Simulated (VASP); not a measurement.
# Hf2Cu (I4/mmm) in VASP: electric field gradients with PBEsol

Aim: the electric field gradients of Hf2Cu with PBEsol.

Everything below comes from runs of VASP 6.6.1. Logs are shortened: lines on timing, memory, paths and dates and some standing lists are left out, and cuts for length are marked.

### Step 1. The cell of the first run

It takes space group I4/mmm (No. 139, tetragonal). Conventional cell: a = 3.170 Å, b = 3.170 Å, c = 11.133 Å, α = 90.00°, β = 90.00°, γ = 90.00°. Hf (site symmetry 4mm) has 5 Cu at 2.86 to 3.79 Å and 9 Hf at 3.01 to 3.56 Å within 3.8 Å. Within 3.8 Å of Cu (site symmetry 4/mmm) lie 10 Hf at 2.86 to 3.79 Å and 4 Cu at 3.17 Å.

### Step 2. Electric field gradients, PBEsol

INCAR

```
SYSTEM = Hf2Cu
ALGO = Normal
EDIFF = 1E-8
ENCUT = 520
GGA = PS
ISIF = 2
ISMEAR = -1
LASPH = .TRUE.
LCHARG = .FALSE.
LEFG = .TRUE.
LREAL = .FALSE.
LWAVE = .FALSE.
NBANDS = 22
NELM = 80
PREC = Accurate
SIGMA = 0.03
```

KPOINTS

```
k-points
0
G
  16 16 16
  0 0 0
```

POSCAR

```
Hf2Cu
1.0
   -1.5847500000      1.5847500000      5.5666500000
    1.5847500000     -1.5847500000      5.5666500000
    1.5847500000      1.5847500000     -5.5666500000
Hf Cu
2 1
Direct
    0.3400000000      0.3400000000      0.0000000000
    0.6600000000      0.6600000000      0.0000000000
    0.0000000000      0.0000000000      0.0000000000
```

Potentials or basis: VASP PAW PBE potentials, release 64 (Hf_pv, Cu).

Command:

```console
> cat potpaw_PBE.64/Hf_pv/POTCAR potpaw_PBE.64/Cu/POTCAR > POTCAR
> mpirun -np 1 vasp_std > vasp.out
```

OUTCAR:

```text
SYSTEM = Hf2Cu
   EDIFF = 1E-8
   ENCUT = 520
   GGA = PS
   ISIF = 2
   ISMEAR = -1
   LASPH = .TRUE.
   LREAL = .FALSE.
   NELM = 80
   PREC = Accurate

 ion  position               nearest neighbor table
   1  0.340  0.340  0.000-   3 2.86   3 2.86   3 2.86   3 2.86   2 3.01   2 3.01   2 3.01   2 3.01
                             2 3.56
   2  0.660  0.660  0.000-   3 2.86   3 2.86   3 2.86   3 2.86   1 3.01   1 3.01   1 3.01   1 3.01
                             1 3.56
   3  0.000  0.000  0.000-   2 2.86   2 2.86   2 2.86   1 2.86   2 2.86   1 2.86   1 2.86   1 2.86

  LATTYP: Found a body centered tetragonal cell.
 ALAT       =     3.1695000000
 C/A-ratio  =     3.5126360625

  Lattice vectors:

 A1 = (  -1.5847500000,   1.5847500000,   5.5666500000)
 A2 = (   1.5847500000,  -1.5847500000,   5.5666500000)
 A3 = (   1.5847500000,   1.5847500000,  -5.5666500000)

Analysis of symmetry for initial positions (statically):
=====================================================================
 Subroutine PRICEL returns:
 Original cell was already a primitive cell.

 Routine SETGRP: Setting up the symmetry group for a
 body centered tetragonal supercell.

 Subroutine GETGRP returns: Found 16 space group operations
 (whereof 16 operations were pure point group operations)
 out of a pool of 16 trial point group operations.

The static configuration has the point symmetry D_4h.

Analysis of symmetry for dynamics (positions and initial velocities):
=====================================================================
 Subroutine PRICEL returns:
 Original cell was already a primitive cell.

 Routine SETGRP: Setting up the symmetry group for a
 body centered tetragonal supercell.

 Subroutine GETGRP returns: Found 16 space group operations
 (whereof 16 operations were pure point group operations)
 out of a pool of 16 trial point group operations.

The dynamic configuration has the point symmetry D_4h.

 Subroutine INISYM returns: Found 16 space group operations
 (whereof 16 operations are pure point group operations),
 and found     1 'primitive' translations

----------------------------------------------------------------------------------------

                                     Primitive cell
[... 135 lines left out ...]
  ext. energy  EPLUGINS =         0.00000000
  ---------------------------------------------------
  free energy    TOTEN  =       -25.74789546 eV

  energy without entropy =      -25.74355784  energy(sigma->0) =      -25.74572665

 E-fermi :   5.4031     XC(G=0): -11.7652

 val. band max:        5.4004190336   @ k =  -0.2500   0.3125   0.2500
 cond. band min:       5.4041072633   @ k =  -0.2500   0.3125   0.1250
 fundamental gap:      0.0036882297
 Fermi energy:         5.4030923348

 k-point     1 :       0.0000    0.0000    0.0000
  band No.  band energies     occupation
      1     -25.3965      2.00000
      2     -25.0007      2.00000
      3     -25.0007      2.00000
      4     -24.8048      2.00000
      5     -24.7367      2.00000
      6     -24.7367      2.00000
[... 589 lines left out ...]
     21       8.9045      0.00000
     22       9.1044      0.00000

 [... further k-points ...]

------------------------ aborting loop because EDIFF is reached ----------------------------------------

  FORCE on cell =-STRESS in cart. coord.  units (eV):
  Direction    XX          YY          ZZ          XY          YZ          ZX
  --------------------------------------------------------------------------------------
  -------------------------------------------------------------------------------------
  Total       -1.2595323     -1.2595323     -1.0623050      0.0000000      0.0000000      0.0000000
  in kB      -36.0864765    -36.0864765    -30.4357749      0.0000000      0.0000000      0.0000000
  external PRESSURE =     -34.2029093 kB  Pullay stress =       0.0000000 kB

 VOLUME and BASIS-vectors are now :
 -----------------------------------------------------------------------------
  energy-cutoff  :      520.00
  volume of cell :       55.92
      direct lattice vectors                 reciprocal lattice vectors
    -1.584750000  1.584750000  5.566650000     0.000000000  0.315507178  0.089820628
     1.584750000 -1.584750000  5.566650000     0.315507178  0.000000000  0.089820628
     1.584750000  1.584750000 -5.566650000     0.315507178  0.315507178  0.000000000

 POSITION                                       TOTAL-FORCE (eV/Angst)
 -----------------------------------------------------------------------------------
      0.00000      0.00000      3.78532        -0.000000     -0.000000      0.658157
      0.00000      0.00000      7.34798         0.000000      0.000000     -0.658157
      0.00000      0.00000      0.00000        -0.000000     -0.000000     -0.000000
 -----------------------------------------------------------------------------------
    total drift:                                0.000000      0.000000     -0.000000

  FREE ENERGIE OF THE ION-ELECTRON SYSTEM (eV)
  ---------------------------------------------------
  free  energy   TOTEN  =       -25.7478954592 eV

  energy  without entropy=      -25.7435578359  energy(sigma->0) =      -25.74572665

 Electric field gradients (V/A^2)
---------------------------------------------------------------------
 ion       V_xx      V_yy      V_zz      V_xy      V_xz      V_yz
---------------------------------------------------------------------
   1      -7.608    -7.608    15.215    -0.000    -0.000    -0.000
   2      -7.608    -7.608    15.215    -0.000    -0.000    -0.000
   3      20.736    20.736   -41.473     0.000    -0.001    -0.001
---------------------------------------------------------------------

 Electric field gradients after diagonalization (V/A^2)
 (convention: |V_zz| > |V_xx| > |V_yy|)
----------------------------------------------------------------------
 ion       V_xx      V_yy      V_zz     asymmetry (V_yy - V_xx)/ V_zz
----------------------------------------------------------------------
   1      -7.608    -7.607    15.215       0.000
   2      -7.608    -7.607    15.215       0.000
   3      20.736    20.736   -41.473       0.000
----------------------------------------------------------------------

           NMR quadrupolar parameters

 Cq : quadrupolar parameter    Cq=e*Q*V_zz/h
 eta: asymmetry parameters     (V_yy - V_xx)/ V_zz
 Q  : nuclear electric quadrupole moment in mb (millibarn)
----------------------------------------------------------------------
 ion       Cq(MHz)       eta       Q (mb)
----------------------------------------------------------------------
   1       0.037       0.000       1.000
   2       0.037       0.000       1.000
   3      -0.100       0.000       1.000
----------------------------------------------------------------------
```

OSZICAR:

```text
N       E                     dE             d eps       ncg     rms          rms(c)
[... 18 lines left out ...]
DAV:  19    -0.257479462346E+02    0.12001E-03   -0.11443E-04 23716   0.146E-01    0.453E-01
DAV:  20    -0.257479188710E+02    0.27364E-04   -0.41952E-05 21836   0.405E-02    0.241E-01
DAV:  21    -0.257478966502E+02    0.22221E-04   -0.45705E-05 24680   0.128E-01    0.857E-02
DAV:  22    -0.257478958705E+02    0.77977E-06   -0.67794E-06 24312   0.173E-02    0.288E-02
DAV:  23    -0.257478954837E+02    0.38673E-06   -0.19148E-06 24358   0.272E-02    0.685E-03
DAV:  24    -0.257478954699E+02    0.13822E-07   -0.26882E-07 24024   0.638E-03    0.899E-04
DAV:  25    -0.257478954532E+02    0.16740E-07   -0.16935E-08 12352   0.300E-03    0.332E-04
DAV:  26    -0.257478954592E+02   -0.60322E-08   -0.47319E-09 10372   0.143E-03
   1 F= -.25747895E+02 E0= -.25745727E+02  d E =-.433762E-02
```

It took 33 min on 1 thread of AMD EPYC 7R13 (Zen 3), shared host; peak memory 0.61 GiB.

Results:

```
Free energy                             : -25.7479 eV
Pressure                                : -3.4 GPa
Largest force                           : 0.658 eV/Å
Band gap on the k mesh                  : zero (an odd number of electrons rules out a gap without spin polarisation)
Largest electric field gradient by atom : Hf +15.2; Cu -41.5 V/Å²
```

Forces on the atoms (eV/Å):
```
Hf   0.000  0.000  0.658
Hf   0.000  0.000 -0.658
Cu   0.000  0.000  0.000
```

Electric field gradients, principal values (V/Å²):
| atom | least | middle | greatest (by size) |
| --- | --- | --- | --- |
| 1 Hf | -7.607 | -7.608 | 15.215 |
| 2 Hf | -7.607 | -7.608 | 15.215 |
| 3 Cu | 20.736 | 20.736 | -41.473 |

Caveat: the cell stands under tension; without QUAD_EFG the Cq values of the log hold for a quadrupole moment of 1 mb, not for the nuclei; the PAW data sets were made with another functional, which shifts forces and pressure a little; spin-orbit coupling is left out, which moves the levels of the heavy elements.
